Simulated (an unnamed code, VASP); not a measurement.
## Cross-check of BeTe between VASP and the unnamed code

Aim: how closely do two programs agree when they are given the same cell, functional and k mesh? The cell is taken from a series of VASP runs on this material, whose earlier steps may have relaxed, scaled or displaced it; both programs get it as it stands.

Calculated with the unnamed code; plane waves, with VASP 6.6.1 beside it; relaxation of cell and atoms at PBEsol.

## Step 1: Set-up

The structure is cubic, space group F-43m (No. 216). Conventional cell: a = 5.614 Å, b = 5.614 Å, c = 5.614 Å, α = 90.00°, β = 90.00°, γ = 90.00°. Te has 4 Be at 2.43 Å nearest. Nearest to Be lie 4 Te at 2.43 Å. Farther neighbours and most contacts between anions are not listed.

## Step 2: unnamed code: relaxation of cell and atoms, PBEsol

The unnamed code runs on its default PAW (the set named soft_2) files.

The relaxed volume is the usual yardstick between codes: its relative difference is about their pressure difference at one cell divided by the bulk modulus.

Contents of input.yaml:

```yaml
crystal:
  lattice:
    - [0.0, 2.8067773934, 2.8067773934]
    - [2.8067773934, 0.0, 2.8067773934]
    - [2.8067773934, 2.8067773934, 0.0]
  atoms:
    - { symbol: Te, position: [0.75, 0.75, 0.75] }
    - { symbol: Be, position: [0.0, 0.0, 0.0] }
hamiltonian:
  xc: pbesol
  pseudopotentials: { kind: paw }
kpoints:
  mp_grid: { grid: [6, 6, 6] }
scf:
  occupations: { method: gaussian, width: 0.03 }
relax:
  f_tol: 0.01
  max_steps: 60
  cell: { stress_tol: 0.05 }
output:
  forces: true
  stress: true
```

Launch:

```console
> dft run input.yaml --threads 4 --pin off --max-ram 9216MiB --backend cpu --events-out ev --progress --plain --runs-dir out
```

Numbers of over 12 decimals in the logs are rounded to 6 here.

The log of the run:

```text
Engine: dft, aarch64-unknown-linux-gnu
Pseudopotentials: kind: paw
Pseudopotential: Te, paw, valence charge 16, recommended cutoff 420 eV (normal), Te.paw
Pseudopotential: Be, paw, valence charge 2, recommended cutoff 420 eV (normal), Be.paw
Functional definition: PBEsol
  exchange = pbesol_x
  correlation = pbesol_c
Crystal: 2 atoms, lattice volume = 44.224 Å³
Basis set: ecut = 420 eV, 869 PW (Γ), exchange–correlation on 54×54×54 points (8 copies of the dense FFT grid, shifted against one another)
Bands: 13, of which v1, the nominal top of the filled ones, is band 9 counted from 1 (8 counted from 0)
Symmetry: 24 space group operations
Space group: F-43m (ITA 216), of the structure as read, at distance tolerance 3.5e-5 Å
k-points: 16 of 216 (time reversal used)
Non-local potential: Te, projectors of the file, l = 0: 2, l = 1: 2, l = 2: 2, l = 3: 2
Non-local potential: Be, projectors of the file, l = 0: 2, l = 1: 2, l = 2: 1
PAW form: soft (Blöchl's): semilocal exchange-correlation on the pseudo side does not see the compensation charge
PAW frozen core: Te, regenerated for the run's functional, and the local potential with it (the file was generated under x = pbe(κ = 0.804, μ = 0.219515), c = pbe(β = 0.066725))
PAW frozen core: Be, regenerated for the run's functional, and the local potential with it (the file was generated under x = pbe(κ = 0.804, μ = 0.219515), c = pbe(β = 0.066725))
PAW one-centre angular grid: Te, 590 points (default); XC on 64 Gauss nodes
PAW one-centre angular grid: Be, 110 points (default); XC on 64 Gauss nodes
Initial density: superposition of atomic densities (neutral atoms: chi_scale 0, normalization atom), corrected by the library's trained network
Initial wavefunctions: pseudopotential atomic-orbital guess
Functional: x = pbesol(κ = 0.804, μ = 0.123457), c = pbesol(β = 0.046)
SCF iter   1: F=—  HF=-6992.560482 eV  |F-HF|=—  |Δ(HF+E_count)|=         —  Δρ=2.62e-3  dr2=4.07e-3  ethr=1.77e-3  ⟨swp⟩=6.8  Hψ=1335  notcnv=0
preconditioner: auto → none  [insulator: Δε(μ)=1.853 eV  Ē_g=10.334 eV  σ=0.030 eV  W_gap=1.00  n_scr=14 (ndim 8)  ℏωp=15.8 eV  f_vac=0.009  D(μ)=0.00/eV (n_scr^D=0)  ε∞_Penn≈3.3]
SCF iter   2: F=—  HF=-6992.558991 eV  |F-HF|=—  |Δ(HF+E_count)|=   1.49e-3  Δρ=8.02e-4  dr2=2.53e-4  ethr=2.26e-5  ⟨swp⟩=2.2  Hψ=427  notcnv=0
SCF iter   3: F=—  HF=-6992.558912 eV  |F-HF|=—  |Δ(HF+E_count)|=   7.93e-5  Δρ=3.08e-4  dr2=2.56e-5  ethr=1.41e-6  ⟨swp⟩=2.0  Hψ=352  notcnv=0
SCF iter   4: F=—  HF=-6992.558944 eV  |F-HF|=—  |Δ(HF+E_count)|=   3.23e-5  Δρ=1.05e-4  dr2=2.62e-6  ethr=1.42e-7  ⟨swp⟩=1.9  Hψ=236  notcnv=0
iter 5 did not close the SCF: its close was put off for the readings that it lacked (scf_convergence_deferred on its scf_iter line)
SCF iter   5: F=-6992.558947 eV  HF=-6992.558947 eV  |F-HF|=8.51e-8  |Δ(HF+E_count)|=   2.42e-6  Δρ=1.13e-5  dr2=9.72e-8  ethr=1.46e-8  ⟨swp⟩=2.2  Hψ=278  notcnv=0
SCF iter   6: F=-6992.558947 eV  HF=-6992.558947 eV  |F-HF|=3.61e-9  |Δ(HF+E_count)|=   4.00e-8  Δρ=2.63e-6  dr2=4.65e-9  ethr=5.40e-10  ⟨swp⟩=2.9  Hψ=722  notcnv=0
SCF 1 converged in 6 iterations: F = -6992.558947 eV  dr2 = 4.65e-9
  greatest PAW one-centre occupation: 0.998 electrons in one spin orbital (limit 2), on the Te atom at site 0 (counted from 0), in its partial waves of l = 2
relax step   1: F+E_penalty+E_count = -6992.55894676 eV  Δ(F+E_penalty+E_count) = +0.000e0 eV  max|allowed force component| = 1.411e-16 eV/Å  Δτ_max = 0.0000 Å  P = -0.241 GPa  Ω = 44.224 Å³  (6 SCF iters, dr2 threshold 1.00e-7 eV, accepted)
[...]
relax step   2: F+E_penalty+E_count = -6992.55909808 eV  Δ(F+E_penalty+E_count) = -1.513e-4 eV  max|allowed force component| = 4.626e-17 eV/Å  Δτ_max = 0.0000 Å  P = +0.090 GPa  Ω = 43.981 Å³  energy of the carried Pulay correction = +3.613e-5 eV  (4 SCF iters, dr2 threshold 1.45e-7 eV, accepted)
[...]
relax step   3: F+E_penalty+E_count = -6992.55910652 eV  Δ(F+E_penalty+E_count) = -8.444e-6 eV  max|allowed force component| = 2.660e-17 eV/Å  Δτ_max = 0.0000 Å  P = -0.001 GPa  Ω = 44.047 Å³  energy of the carried Pulay correction = +2.631e-5 eV  (4 SCF iters, dr2 threshold 2.03e-8 eV, accepted)
[...]
relax step   4: F+E_penalty+E_count = -6992.55909291 eV  Δ(F+E_penalty+E_count) = +1.361e-5 eV  max|allowed force component| = 2.718e-17 eV/Å  Δτ_max = 0.0000 Å  P = -0.001 GPa  Ω = 44.047 Å³  stress off target by 8.45e-4 GPa  SCF on the basis re-selected at this cell (its energy is not comparable with the rows above)  (4 SCF iters)
basis re-selected at this cell: Δ(F+E_penalty+E_count) = +1.361e-5 eV, ΔP = -0.000 GPa vs the last step (what re-selecting the basis moved, of the pressure what is left beyond the Pulay correction that the steps carried, after the strain that the cell walked since its last selection, with what the two solves' SCF thresholds leave and, on support functions, any second-order correction that the steps lacked; it is no m [...]
SCF converged after 4 iterations
Free energy (F): -6992.559093 eV
Harris-Foulkes:  -6992.559093 eV  (|F-HF|=1.36e-11)
Internal energy: -6992.559093 eV  (E = F + TS)
E sigma→0 (E₀):  -6992.559093 eV
Fermi energy:    8.417287 eV
--- Per-component energies (eV) ---
  E_band       = -266.642389
  E_kinetic    = 200.523107
  E_local      = -1360.210444  (includes V_loc(G=0)·N_el)
  E_nonlocal   = -302.718234
  E_hartree    = 851.694766
  E_xc         = -142.536621
  E_vxc        = -124.508495  (∫ρ·V_xc dr)
  E_paw        = -4642.823214  (= ΣΔE_a)
  E_vpaw       = -383.117510  (= ΣTr[D̂ρ^β])
  E_aug_tail   = -0.000201  (compensation charges beyond the density's cutoff)
  E_ewald      = -1596.872598
  E_core_change = 0.384347  (= ΣΔE_core)
  E_smearing   = -0.000000  (= −TS)
  E_closure    = 0.000000  (closes the sum)
  Σ components = -6992.559093   (vs F -6992.559093, Δ=0.00e0)
--- Forces (eV/Å), atoms counted from 1 ---
  atom   1  Te     0.00000000     0.00000000     0.00000000
  atom   2  Be     0.00000000     0.00000000     0.00000000
  max |Σ_I F_I| component: 6.13e-17 eV/Å
--- Stress (GPa, compression-positive) ---
       -0.000845      -0.000000      -0.000000
       -0.000000      -0.000845      -0.000000
       -0.000000      -0.000000      -0.000845
  P = ⅓ Tr σ = -0.0008 GPa (-0.008 kbar)
--- Relaxed structure (3 steps of the walk, 3 accepted, 1 SCFs on fresh bases) ---
  F+E_penalty+E_count = -6992.55909291 eV   max|allowed force component| = 2.718e-17 eV/Å   (the final SCF, on the basis selected at the relaxed cell)
  cell:  # Å, volume = 44.0468 Å³
    - [0, 2.803033, 2.803033]
    - [2.803033, 0, 2.803033]
    - [2.803033, 2.803033, 0]
  atoms:
    - { symbol: Te, position: [0.750000, 0.750000, 0.750000] }
    - { symbol: Be, position: [0, 0, 0] }
```

The job ended after 1.2 s (4 threads of Arm Neoverse V2, shared host; peak memory 0.3 GiB; 3.4 s of CPU time).

## Step 3: VASP: relaxation of cell and atoms, PBEsol

The same cell, functional, mesh and smearing now go to VASP, with its own data sets and cutoff.

Lines of VASP's logs that name or quote its potential files are left out.

Contents of INCAR:

```
SYSTEM = BeTe
PREC = Accurate
ENCUT = 450
EDIFF = 1E-06
NELM = 100
ISMEAR = 0
SIGMA = 0.03
LREAL = .FALSE.
ALGO = Normal
GGA = PS
NBANDS = 10
LORBIT = 11
LWAVE = .FALSE.
LCHARG = .FALSE.
KPAR = 2
IBRION = 2
NSW = 50
ISIF = 3
EDIFFG = -0.01
```

Contents of POSCAR:

```
BeTe
1.0
    0.0000000000      2.8067773934      2.8067773934
    2.8067773934      0.0000000000      2.8067773934
    2.8067773934      2.8067773934      0.0000000000
Te Be
1 1
Direct
    0.7500000000      0.7500000000      0.7500000000
    0.0000000000      0.0000000000      0.0000000000
```

Contents of KPOINTS:

```
Automatic mesh
0
Gamma
6 6 6
0 0 0
```

The projector-augmented-wave data sets are Te and Be (PBE family, release 64).

Launch:

```console
> mpirun -np 2 vasp_std
```

The log of the run:

```text
[banner, memory and clock lines left out]
running    2 mpi-ranks, on    1 nodes
 distrk:  each k-point on    1 cores,    2 groups
 distr:  one band on    1 cores,    1 groups

 POSCAR found type information on POSCAR TeBe
 POSCAR found :  2 types and       2 ions
|                                                                             |
|               ----> ADVICE to this user running VASP <----                  |
|                                                                             |
|     You enforced a specific xc type in the INCAR file but a different       |
|     [... a line on the potential file left out ...]
|     I HOPE YOU KNOW WHAT YOU ARE DOING!                                     |
|                                                                             |

 LDA part: xc-table for (Slater+PW92), standard interpolation
 POSCAR, INCAR and KPOINTS ok, starting setup
 FFT: planning ... GRIDC
 FFT: planning ... GRID_SOFT
 FFT: planning ... GRID
 WAVECAR not read
 entering main loop
       N       E                     dE             d eps       ncg     rms          rms(c)
DAV:   1     0.165722021324E+02    0.16572E+02   -0.29497E+03   320   0.555E+02
DAV:   2    -0.741284494019E+01   -0.23985E+02   -0.22728E+02   464   0.873E+01
DAV:   3    -0.834207027358E+01   -0.92923E+00   -0.92544E+00   404   0.190E+01
DAV:   4    -0.835195212505E+01   -0.98819E-02   -0.98808E-02   394   0.218E+00
DAV:   5    -0.835210506198E+01   -0.15294E-03   -0.15293E-03   416   0.267E-01    0.400E+00
DAV:   6    -0.824577462478E+01    0.10633E+00   -0.10299E-01   372   0.135E+00    0.239E+00
DAV:   7    -0.820833094436E+01    0.37444E-01   -0.10069E-01   360   0.145E+00    0.414E-01
DAV:   8    -0.820839127632E+01   -0.60332E-04   -0.49324E-03   362   0.426E-01    0.853E-02
DAV:   9    -0.820849812900E+01   -0.10685E-03   -0.17808E-04   396   0.906E-02    0.229E-02
DAV:  10    -0.820851280406E+01   -0.14675E-04   -0.29744E-05   366   0.277E-02    0.117E-02
DAV:  11    -0.820851346179E+01   -0.65773E-06   -0.80642E-07   382   0.608E-03
   1 F= -.82085135E+01 E0= -.82085135E+01  d E =-.820851E+01
 curvature:   0.00 expect dE= 0.000E+00 dE for cont linesearch  0.000E+00
 trial: gam= 0.00000 g(F)=  0.142E-47 g(S)=  0.211E-05 ort = 0.000E+00 (trialstep = 0.100E+01)
 search vector abs. value=  0.211E-05
 reached required accuracy - stopping structural energy minimisation
```

OUTCAR, selected parts (step 3):

```text
ion  position               nearest neighbor table
   1  0.750  0.750  0.750-   2 2.43   2 2.43   2 2.43   2 2.43
   2  0.000  0.000  0.000-   1 2.43   1 2.43   1 2.43   1 2.43

  LATTYP: Found a face centered cubic cell.
 ALAT       =     5.6135547868

 Subroutine GETGRP returns: Found 24 space group operations
 (whereof 24 operations were pure point group operations)

The static configuration has the point symmetry T_d .

 Found     16 irreducible k-points:

   k-points           NKPTS =     16   k-points in BZ     NKDIM =     16   number of bands    NBANDS=     10

   dimension x,y,z NGX =    28 NGY =   28 NGZ =   28
   dimension x,y,z NGXF=    56 NGYF=   56 NGZF=   56

   ENCUT  =  450.0 eV  33.07 Ry    5.75 a.u.   6.87  6.87  6.87*2*pi/ulx,y,z

   NELECT =       8.0000    total number of electrons

 k-points in reciprocal lattice and weights: Automatic mesh
   0.00000000  0.00000000  0.00000000       0.005
   0.16666667  0.00000000  0.00000000       0.037
   0.33333333  0.00000000  0.00000000       0.037
   0.50000000  0.00000000  0.00000000       0.019
   0.16666667  0.16666667  0.00000000       0.028
   0.33333333  0.16666667  0.00000000       0.111
   0.50000000  0.16666667  0.00000000       0.111
  -0.33333333  0.16666667  0.00000000       0.111
  -0.16666667  0.16666667  0.00000000       0.056
[...]
-0.33333333  0.33333333  0.16666667       0.111
  -0.33333333  0.50000000  0.16666667       0.056

 average (electrostatic) potential at core
       1 -88.5124       2 -34.7888

 E-fermi :   5.2519

 k-point     1 :       0.0000    0.0000    0.0000
  band No.  band energies     occupation
      1      -7.2820      2.00000
      2       5.1164      2.00000
      3       5.1164      2.00000
      4       5.1164      2.00000
      5       8.7044      0.00000
      6       8.7044      0.00000
      7       8.7044      0.00000
      8       8.9178      0.00000
      9      13.3196      0.00000
    ...

 k-point     2 :       0.1667    0.0000    0.0000
  band No.  band energies     occupation
      1      -7.0187      2.00000
      2       3.0842      2.00000
      3       4.7295      2.00000
      4       4.7295      2.00000
      5       8.5570      0.00000
      6       9.2542      0.00000
      7       9.2542      0.00000
      8      10.9089      0.00000
      9      13.9302      0.00000
    ...

 k-point     3 :       0.3333    0.0000    0.0000
  band No.  band energies     occupation
      1      -6.3582      2.00000
      2       0.5832      2.00000
      3       4.1804      2.00000
      4       4.1804      2.00000
      5       8.2816      0.00000
      6       9.7034      0.00000
      7       9.7034      0.00000
      8      12.7943      0.00000
      9      14.3981      0.00000
    ...

  Total        0.0053977      0.0053977      0.0053977      0.0000000      0.0000000     -0.0000000
  in kB        0.1955542      0.1955542      0.1955542      0.0000000      0.0000000     -0.0000000
  external PRESSURE =       0.1955542 kB  Pullay stress =       0.0000000 kB

  energy-cutoff  :      450.00
  volume of cell :       44.22
      direct lattice vectors                 reciprocal lattice vectors
     0.000000000  2.806777393  2.806777393    -0.178140241  0.178140241  0.178140241
     2.806777393  0.000000000  2.806777393     0.178140241 -0.178140241  0.178140241
     2.806777393  2.806777393  0.000000000     0.178140241  0.178140241 -0.178140241

 POSITION                                       TOTAL-FORCE (eV/Angst)
 -----------------------------------------------------------------------------------
      4.21017      4.21017      4.21017         0.000000      0.000000     -0.000000
      0.00000      0.00000      0.00000        -0.000000     -0.000000      0.000000
 -----------------------------------------------------------------------------------
    total drift:                               -0.000000     -0.000000     -0.000000

  FREE ENERGIE OF THE ION-ELECTRON SYSTEM (eV)
  ---------------------------------------------------
  free  energy   TOTEN  =        -8.2085134618 eV

  energy  without entropy=       -8.2085134618  energy(sigma->0) =       -8.20851346

 reached required accuracy - stopping structural energy minimisation

 total charge
# of ion       s       p       d       tot
------------------------------------------
    1        1.332   2.143   0.033   3.509
    2        0.372   0.579   0.000   0.951
--------------------------------------------------
tot          1.705   2.722   0.033   4.460

[... 3 further parts left out ...]
```

CONTCAR:

```
BeTe
   1.00000000000000
     0.0000000000000000    2.8067773934000000    2.8067773934000000
     2.8067773934000000    0.0000000000000000    2.8067773934000000
     2.8067773934000000    2.8067773934000000    0.0000000000000000
  Te              Be
     1     1
Direct
     0.7500000000000000    0.7500000000000000    0.7500000000000000
     0.0000000000000000    0.0000000000000000    0.0000000000000000
```

## Step 4: Differences

Known differences besides the potentials themselves: both relaxations stop at a tolerance, which leaves soft axes loose, and VASP keeps its plane-wave basis; the data sets hold 18 valence electrons in the unnamed code (default PAW (the set named soft_2) files) and 8 in VASP; the cutoff is 420 eV in the unnamed code and 450 eV in VASP; the unnamed code makes its cores anew for this functional, VASP keeps those of its PBE data sets; VASP leaves aspherical gradient terms in its spheres out (LASPH is not set), the unnamed code keeps them; the unnamed code adds a Pulay correction to the stress that steers its cell, VASP none. Total energies have different zeros and are not compared.

Both answers:

```tsv
quantity	unnamed code	VASP	difference
volume (Å³)	44.05	44.22	-0.40 %
edge a after relaxation, in the typed setting (Å)	3.964	3.969	-0.13 %
```

The walks stopped with 0.00 GPa left in the unnamed code and 0.02 GPa in VASP; each walk ends within a tolerance, so the volume difference is uncertain by about these residues over the bulk modulus, most in soft cells.

## Step 5: Results

```
difference in volume (relaxation of cell and atoms, PBEsol) : -0.40 %
```

The difference in volume is -0.40 % (relaxation of cell and atoms, PBEsol), within the 1.2 % picked in this series as the mark of a large difference, as far as the stopping tolerances let one tell. Such differences can come from data sets, numerical settings and the points named under the comparisons, not from the functional's error against experiment.

[Lines on the potential files, build, host, timing and source positions are cut from VASP's logs without a mark.]

[Logs are printed without paths, hosts, clocks, repeated set-up lines and the standing remarks that a program may print on its own settings, such as how far it seeks lower states.]

[Hosts, paths, dates, database ids (printed as entryN), source tags and the programs' standing remarks are cut or masked in the printed files.]
